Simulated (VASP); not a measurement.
# Li3VSiO5 (P-1) in VASP: electric field gradients with PBEsol+U

Aim: the electric field gradients of Li3VSiO5 with PBEsol+U.

All numbers are computed with VASP 6.6.1; they aren't measurements. Logs are shortened: lines on timing, memory, paths and dates and some standing lists are left out, and cuts for length are marked.

## (1) The cell of the first run

The typed cell holds 20 atoms: a = 5.112 Å, b = 5.815 Å, c = 6.269 Å, α = 76.02°, β = 76.08°, γ = 73.67°.

## (2) Electric field gradients, PBEsol+U, collinear spin, ferromagnetic start

INCAR reads:

```
PREC = Accurate
ENCUT = 520
EDIFF = 1E-8
ISMEAR = -1
SIGMA = 0.02
LREAL = Auto
LASPH = T
NELM = 150
ALGO = Normal
ISIF = 2
LWAVE = F
LCHARG = F
ISPIN = 2
MAGMOM = 2 2 0 0 0 0 0 0 0 0 0 0 0 0 0 0 0 0 0 0
LORBIT = 11
LMAXMIX = 4
LDAU = T
LDAUTYPE = 2
LDAUL = 2 -1 -1 -1
LDAUU = 3.25 0 0 0
LDAUJ = 0 0 0 0
LDAUPRINT = 1
GGA = PS
LEFG = T
NBANDS = 76
KPAR = 4
```

KPOINTS reads:

```
Automatic mesh
0
Gamma
  4 4 4
```

POSCAR reads:

```
Li3VSiO5
1.0
    5.1123700000      0.0000000000      0.0000000000
    1.6353220000      5.5803620000      0.0000000000
    1.5085110000      1.1359200000      5.9779000000
V Si O Li
2 2 10 6
Direct
    0.0972999024      0.6576877182      0.7822830293
    0.9027000976      0.3423122818      0.2177169707
    0.1012486930      0.1502233513      0.7877806995
    0.8987513070      0.8497766487      0.2122193005
    0.3463833115      0.8795818854      0.7182526775
    0.3511424212      0.3253811430      0.7182468417
    0.8414433670      0.9614339611      0.9049047284
    0.9975660560      0.2446723400      0.5234367574
    0.8479501582      0.4183347527      0.8929741701
    0.1520498418      0.5816652473      0.1070258299
    0.0024339440      0.7553276600      0.4765632426
    0.1585566330      0.0385660389      0.0950952716
    0.6488575788      0.6746188570      0.2817531583
    0.6536166885      0.1204181146      0.2817473225
    0.4789168481      0.7608578487      0.0123032468
    0.7021816618      0.5492898645      0.5967623606
    0.6769328302      0.0522786106      0.6082297555
    0.3230671698      0.9477213894      0.3917702445
    0.2978183382      0.4507101355      0.4032376394
    0.5210831519      0.2391421513      0.9876967532
```

Potentials or basis: VASP PAW PBE potentials, release 64 (V_sv, Si, O, Li_sv).

Launch:

```
cat potpaw_PBE.64/V_sv/POTCAR potpaw_PBE.64/Si/POTCAR potpaw_PBE.64/O/POTCAR potpaw_PBE.64/Li_sv/POTCAR > POTCAR
mpirun -np 4 vasp_std > vasp.out
```

OUTCAR:

```text
PREC = Accurate
   ENCUT = 520
   EDIFF = 1E-8
   ISMEAR = -1
   LREAL = Auto
   LASPH = T
   NELM = 150
   ISIF = 2
   ISPIN = 2
   LORBIT = 11
   GGA = PS

 ion  position               nearest neighbor table
   1  0.097  0.658  0.782-   5 1.97  11 2.00   9 2.04  10 2.05   6 2.07   7 2.07   3 2.88   3 2.94
                             4 3.01
   2  0.903  0.342  0.218-  14 1.97   8 2.00  10 2.04   9 2.05  13 2.07  12 2.07   4 2.88   4 2.94
                             3 3.01
   3  0.101  0.150  0.788-   6 1.76   8 1.77   5 1.79   7 1.86   9 1.87  12 1.94  19 2.77  17 2.83
                            18 2.85  15 2.85  16 2.86   1 2.88   1 2.94   4 2.94   2 3.01
   4  0.899  0.850  0.212-  13 1.76  11 1.77  14 1.79  12 1.86  10 1.87   7 1.94  16 2.77  18 2.83
                            17 2.85  20 2.85  19 2.86   2 2.88   2 2.94   3 2.94   1 3.01
   5  0.346  0.880  0.718-   3 1.79   1 1.97  15 2.01  18 2.01  17 2.10
   6  0.351  0.325  0.718-   3 1.76  20 1.98  19 1.99  17 2.06   1 2.07
   7  0.841  0.961  0.905-   3 1.86   4 1.94  20 2.02   1 2.07  17 2.12
   8  0.998  0.245  0.523-   3 1.77   2 2.00  16 2.05  19 2.10  17 2.13  18 2.20
   9  0.848  0.418  0.893-   3 1.87   1 2.04   2 2.05  16 2.06  20 2.11
  10  0.152  0.582  0.107-   4 1.87   2 2.04   1 2.05  19 2.06  15 2.11
  11  0.002  0.755  0.477-   4 1.77   1 2.00  19 2.05  16 2.10  18 2.13  17 2.20
  12  0.159  0.039  0.095-   4 1.86   3 1.94  15 2.02   2 2.07  18 2.12
  13  0.649  0.675  0.282-   4 1.76  15 1.98  16 1.99  18 2.06   2 2.07
  14  0.654  0.120  0.282-   4 1.79   2 1.97  20 2.01  17 2.01  18 2.10
  15  0.479  0.761  0.012-  13 1.98   5 2.01  12 2.02  10 2.11   3 2.85
  16  0.702  0.549  0.597-  13 1.99   8 2.05   9 2.06  11 2.10   4 2.77   3 2.86
  17  0.677  0.052  0.608-  14 2.01   6 2.06   5 2.10   7 2.12   8 2.13  11 2.20   3 2.83   4 2.85

  18  0.323  0.948  0.392-   5 2.01  13 2.06  14 2.10  12 2.12  11 2.13   8 2.20   4 2.83   3 2.85

  19  0.298  0.451  0.403-   6 1.99  11 2.05  10 2.06   8 2.10   3 2.77   4 2.86
  20  0.521  0.239  0.988-   6 1.98  14 2.01   7 2.02   9 2.11   4 2.85

  LATTYP: Found a triclinic cell.
 ALAT       =     6.5749755015
 B/A-ratio  =     0.8844203902
 C/A-ratio  =     1.0755957092
 COS(alpha) =     0.0108300297
 COS(beta)  =     0.4058132032
 COS(gamma) =     0.6657557638

  Lattice vectors:

 A1 = (   3.4770480000,  -5.5803620000,   0.0000000000)
 A2 = (  -1.6353220000,  -5.5803620000,   0.0000000000)
 A3 = (   3.6038590000,  -1.1359200000,  -5.9779000000)

Analysis of symmetry for initial positions (statically):
=====================================================================
 Subroutine PRICEL returns:
 Original cell was already a primitive cell.

 Routine SETGRP: Setting up the symmetry group for a
 triclinic supercell.

 Subroutine GETGRP returns: Found  2 space group operations
 (whereof  2 operations were pure point group operations)
 out of a pool of  2 trial point group operations.

The static configuration has the point symmetry S_2 .

Analysis of symmetry for dynamics (positions and initial velocities):
=====================================================================
 Subroutine PRICEL returns:
 Original cell was already a primitive cell.

 Routine SETGRP: Setting up the symmetry group for a
 triclinic supercell.

 Subroutine GETGRP returns: Found  2 space group operations
 (whereof  2 operations were pure point group operations)
 out of a pool of  2 trial point group operations.

The dynamic configuration has the point symmetry S_2 .

Analysis of structural, dynamic, and magnetic symmetry:
=====================================================================
 Subroutine PRICEL returns:
 Original cell was already a primitive cell.

 Routine SETGRP: Setting up the symmetry group for a
 triclinic supercell.

 Subroutine GETGRP returns: Found  2 space group operations
 (whereof  2 operations were pure point group operations)
[... 244 lines left out ...]
  o =  0.9193  v = -0.3329 -0.7445 -0.4247  0.3924 -0.0223  0.0000  0.0000  0.0000  0.0000  0.0000      0.0000  0.0000  0.0000  0.0000  0.0000  0.0000  0.0000  0.0000  0.0000  0.0000

 number of electron     112.0000003 magnetization       4.0000015

 Free energy of the ion-electron system (eV)
  ---------------------------------------------------
  ext. energy  EPLUGINS =         0.00000000
  ---------------------------------------------------
  free energy    TOTEN  =      -138.24646220 eV

  energy without entropy =     -138.24646220  energy(sigma->0) =     -138.24646220

 E-fermi :   5.9941     XC(G=0): -11.3564

 val. band max:        5.5241583581   @ k =  -0.2500   0.2500   0.5000
 cond. band min:       7.2455614963   @ k =   0.5000  -0.0000   0.5000
 fundamental gap:      1.7214031382
 Fermi energy:         5.9940897108

 spin component 1

 k-point     1 :       0.0000    0.0000    0.0000
  band No.  band energies     occupation
      1     -59.0967      1.00000
      2     -59.0885      1.00000
      3     -38.1361      1.00000
      4     -38.1183      1.00000
      5     -38.1078      1.00000
      6     -38.0960      1.00000
[... 3401 lines left out ...]
     67      12.7972      0.00000
     68      13.0858      0.00000

 [... further k-points ...]

 [bands above 68 left out]

------------------------ aborting loop because EDIFF is reached ----------------------------------------

  FORCE on cell =-STRESS in cart. coord.  units (eV):
  Direction    XX          YY          ZZ          XY          YZ          ZX
  --------------------------------------------------------------------------------------
  -------------------------------------------------------------------------------------
  Total       -3.7308810     -4.2840873     -5.6989681     -0.7857550      1.3267616     -0.7347393
  in kB      -35.0500535    -40.2471930    -53.5394014     -7.3818371     12.4643661     -6.9025654
  external PRESSURE =     -42.9455493 kB  Pullay stress =       0.0000000 kB

 VOLUME and BASIS-vectors are now :
 -----------------------------------------------------------------------------
  energy-cutoff  :      520.00
  volume of cell :      170.54
      direct lattice vectors                 reciprocal lattice vectors
     5.112370000  0.000000000  0.000000000     0.195603996 -0.057321643 -0.038468020
     1.635322000  5.580362000  0.000000000     0.000000000  0.179199844 -0.034051538
     1.508511000  1.135920000  5.977900000     0.000000000  0.000000000  0.167282825

 POSITION                                       TOTAL-FORCE (eV/Angst)
 -----------------------------------------------------------------------------------
      2.75305      4.55875      4.67641        -0.015568     -0.033803     -0.015289
      5.50316      2.15754      1.30149         0.015568      0.033803      0.015289
      1.95166      1.73316      4.70927         0.003087      0.011732      0.036461
      6.30454      4.98313      1.26863        -0.003087     -0.011732     -0.036461
      4.29273      5.72426      4.29364         0.172920      0.029391     -0.072124
      3.41076      2.63162      4.29361         0.080664     -0.057584     -0.029978
[... 12 lines left out ...]
      2.86790      2.97317      2.41051        -0.006568     -0.011082     -0.019955
      4.54500      2.45644      5.90435        -0.003076      0.007071      0.010029
 -----------------------------------------------------------------------------------
    total drift:                                0.000000      0.000000      0.000000

  FREE ENERGIE OF THE ION-ELECTRON SYSTEM (eV)
  ---------------------------------------------------
  free  energy   TOTEN  =      -138.2464621961 eV

  energy  without entropy=     -138.2464621961  energy(sigma->0) =     -138.24646220

 Electric field gradients (V/A^2)
---------------------------------------------------------------------
 ion       V_xx      V_yy      V_zz      V_xy      V_xz      V_yz
---------------------------------------------------------------------
   1      18.001   -51.729    33.729    30.698    16.779   -30.060
   2      18.001   -51.729    33.729    30.698    16.779   -30.060
   3      -3.570    -8.046    11.616    -6.555     5.134     0.838
   4      -3.570    -8.046    11.616    -6.555     5.134     0.838
   5      -9.207    41.612   -32.405    -9.531    -4.063     9.527
   6      13.997    22.737   -36.733    31.624   -19.287    -8.732
[... 12 lines left out ...]
  19       0.332    -0.037    -0.295     0.250    -0.293     0.428
  20       0.071     0.666    -0.737     0.144    -0.905     0.124
---------------------------------------------------------------------

 Electric field gradients after diagonalization (V/A^2)
 (convention: |V_zz| > |V_xx| > |V_yy|)
----------------------------------------------------------------------
 ion       V_xx      V_yy      V_zz     asymmetry (V_yy - V_xx)/ V_zz
----------------------------------------------------------------------
   1      45.922    28.172   -74.095       0.240
   2      45.922    28.172   -74.095       0.240
   3      13.255     0.041   -13.296       0.994
   4      13.255     0.041   -13.296       0.994
   5     -33.954   -10.712    44.666       0.520
   6     -43.301   -11.109    54.410       0.592
[... 12 lines left out ...]
  19       0.472     0.277    -0.749       0.260
  20       0.725     0.616    -1.340       0.082
----------------------------------------------------------------------

           NMR quadrupolar parameters

 Cq : quadrupolar parameter    Cq=e*Q*V_zz/h
 eta: asymmetry parameters     (V_yy - V_xx)/ V_zz
 Q  : nuclear electric quadrupole moment in mb (millibarn)
----------------------------------------------------------------------
 ion       Cq(MHz)       eta       Q (mb)
----------------------------------------------------------------------
   1      -0.179       0.240       1.000
   2      -0.179       0.240       1.000
   3      -0.032       0.994       1.000
   4      -0.032       0.994       1.000
   5       0.108       0.520       1.000
   6       0.132       0.592       1.000
[... 12 lines left out ...]
  19      -0.002       0.260       1.000
  20      -0.003       0.082       1.000
----------------------------------------------------------------------

 total charge

# of ion       s       p       d       tot
------------------------------------------
    1        2.237   6.252   2.928  11.417
    2        2.237   6.252   2.928  11.417
    3        0.602   0.826   0.000   1.428
    4        0.602   0.826   0.000   1.428
    5        1.548   3.543   0.000   5.091
    6        1.543   3.546   0.000   5.089
[... 12 lines left out ...]
   19        2.020   0.063   0.000   2.083
   20        2.021   0.064   0.000   2.085
--------------------------------------------------
tot         33.264  49.946   5.856  89.067

 magnetization (x)

# of ion       s       p       d       tot
------------------------------------------
    1        0.017   0.015   1.846   1.878
    2        0.017   0.015   1.846   1.878
    3        0.011   0.007   0.000   0.018
    4        0.011   0.007   0.000   0.018
    5       -0.001  -0.016   0.000  -0.017
    6       -0.000   0.007   0.000   0.007
[... 12 lines left out ...]
   19        0.000  -0.000   0.000  -0.000
   20       -0.000  -0.000   0.000  -0.000
--------------------------------------------------
tot          0.050  -0.019   3.693   3.724
```

It took 14 min on 4 MPI ranks of Intel Xeon 6975P-C (Granite Rapids), shared host; peak memory 0.78 GiB.

Results:

```
Free energy                                           : -138.2465 eV
Largest force                                         : 0.190 eV/Å
Band gap on the k mesh                                : 1.72 eV (least direct gap 1.76 eV)
Net moment                                            : 4.00 μB per cell
Site moments                                          : V +1.88; Si +0.02; O -0.02, +0.01, -0.00, +0.00, -0.03 (each value once); Li -0.00 μB
Largest electric field gradient by atom               : V -74.1; Si -13.3; O +44.7, +54.4, +38.5, +69.7, +28.1 (each value once); Li -1.3, -0.7, +0.5 (each value once) V/Å²
Valence electrons inside the program's atomic spheres : V 11.42; Si 1.43; O 5.09, 5.08 (each value once); Li 2.08
```

Forces in eV/Å, atoms in the order of the input:
```
V   -0.016 -0.034 -0.015
V    0.016  0.034  0.015
Si   0.003  0.012  0.036
Si  -0.003 -0.012 -0.036
O    0.173  0.029 -0.072
O    0.081 -0.058 -0.030
O   -0.065  0.069  0.042
O    0.032 -0.022  0.063
O   -0.141 -0.030 -0.066
O    0.141  0.030  0.066
O   -0.032  0.022 -0.063
O    0.065 -0.069 -0.042
O   -0.081  0.058  0.030
O   -0.173 -0.029  0.072
Li   0.003 -0.007 -0.010
Li   0.007  0.011  0.020
Li  -0.003  0.001  0.010
Li   0.003 -0.001 -0.010
Li  -0.007 -0.011 -0.020
Li  -0.003  0.007  0.010
```

Electric field gradients, principal values (V/Å²):
| atom | least | middle | greatest (by size) |
| --- | --- | --- | --- |
| 1 V | 28.172 | 45.922 | -74.095 |
| 2 V | 28.172 | 45.922 | -74.095 |
| 3 Si | 0.041 | 13.255 | -13.296 |
| 4 Si | 0.041 | 13.255 | -13.296 |
| 5 O | -10.712 | -33.954 | 44.666 |
| 6 O | -11.109 | -43.301 | 54.410 |
| 7 O | -1.493 | -36.976 | 38.469 |
| 8 O | -16.858 | -52.850 | 69.708 |
| 9 O | -9.303 | -18.824 | 28.126 |
| 10 O | -9.303 | -18.824 | 28.126 |
| 11 O | -16.858 | -52.850 | 69.708 |
| 12 O | -1.493 | -36.976 | 38.469 |
| 13 O | -11.109 | -43.301 | 54.410 |
| 14 O | -10.712 | -33.954 | 44.666 |
| 15 Li | 0.616 | 0.725 | -1.340 |
| 16 Li | 0.277 | 0.472 | -0.749 |
| 17 Li | -0.219 | -0.309 | 0.528 |
| 18 Li | -0.219 | -0.309 | 0.528 |
| 19 Li | 0.277 | 0.472 | -0.749 |
| 20 Li | 0.616 | 0.725 | -1.340 |

Eigenvalues of the final occupation matrices:
```tsv
site	spin	trace	eigenvalues
site 1 d	1	2.40	0.11 0.21 0.26 0.91 0.92
site 1 d	2	0.55	0.04 0.05 0.08 0.18 0.21
site 2 d	1	2.40	0.11 0.21 0.26 0.91 0.92
site 2 d	2	0.55	0.04 0.05 0.08 0.18 0.21
```

Caveat: the cutoff is under 1.25 times the usual one of these potentials, so pressure, stress and relaxed cells hold a basis-set (Pulay) error; without QUAD_EFG the Cq values of the log hold for a quadrupole moment of 1 mb, not for the nuclei; the PAW data sets were made with another functional, which shifts forces and pressure a little. The state reached can hang on the start; a lower one may exist.
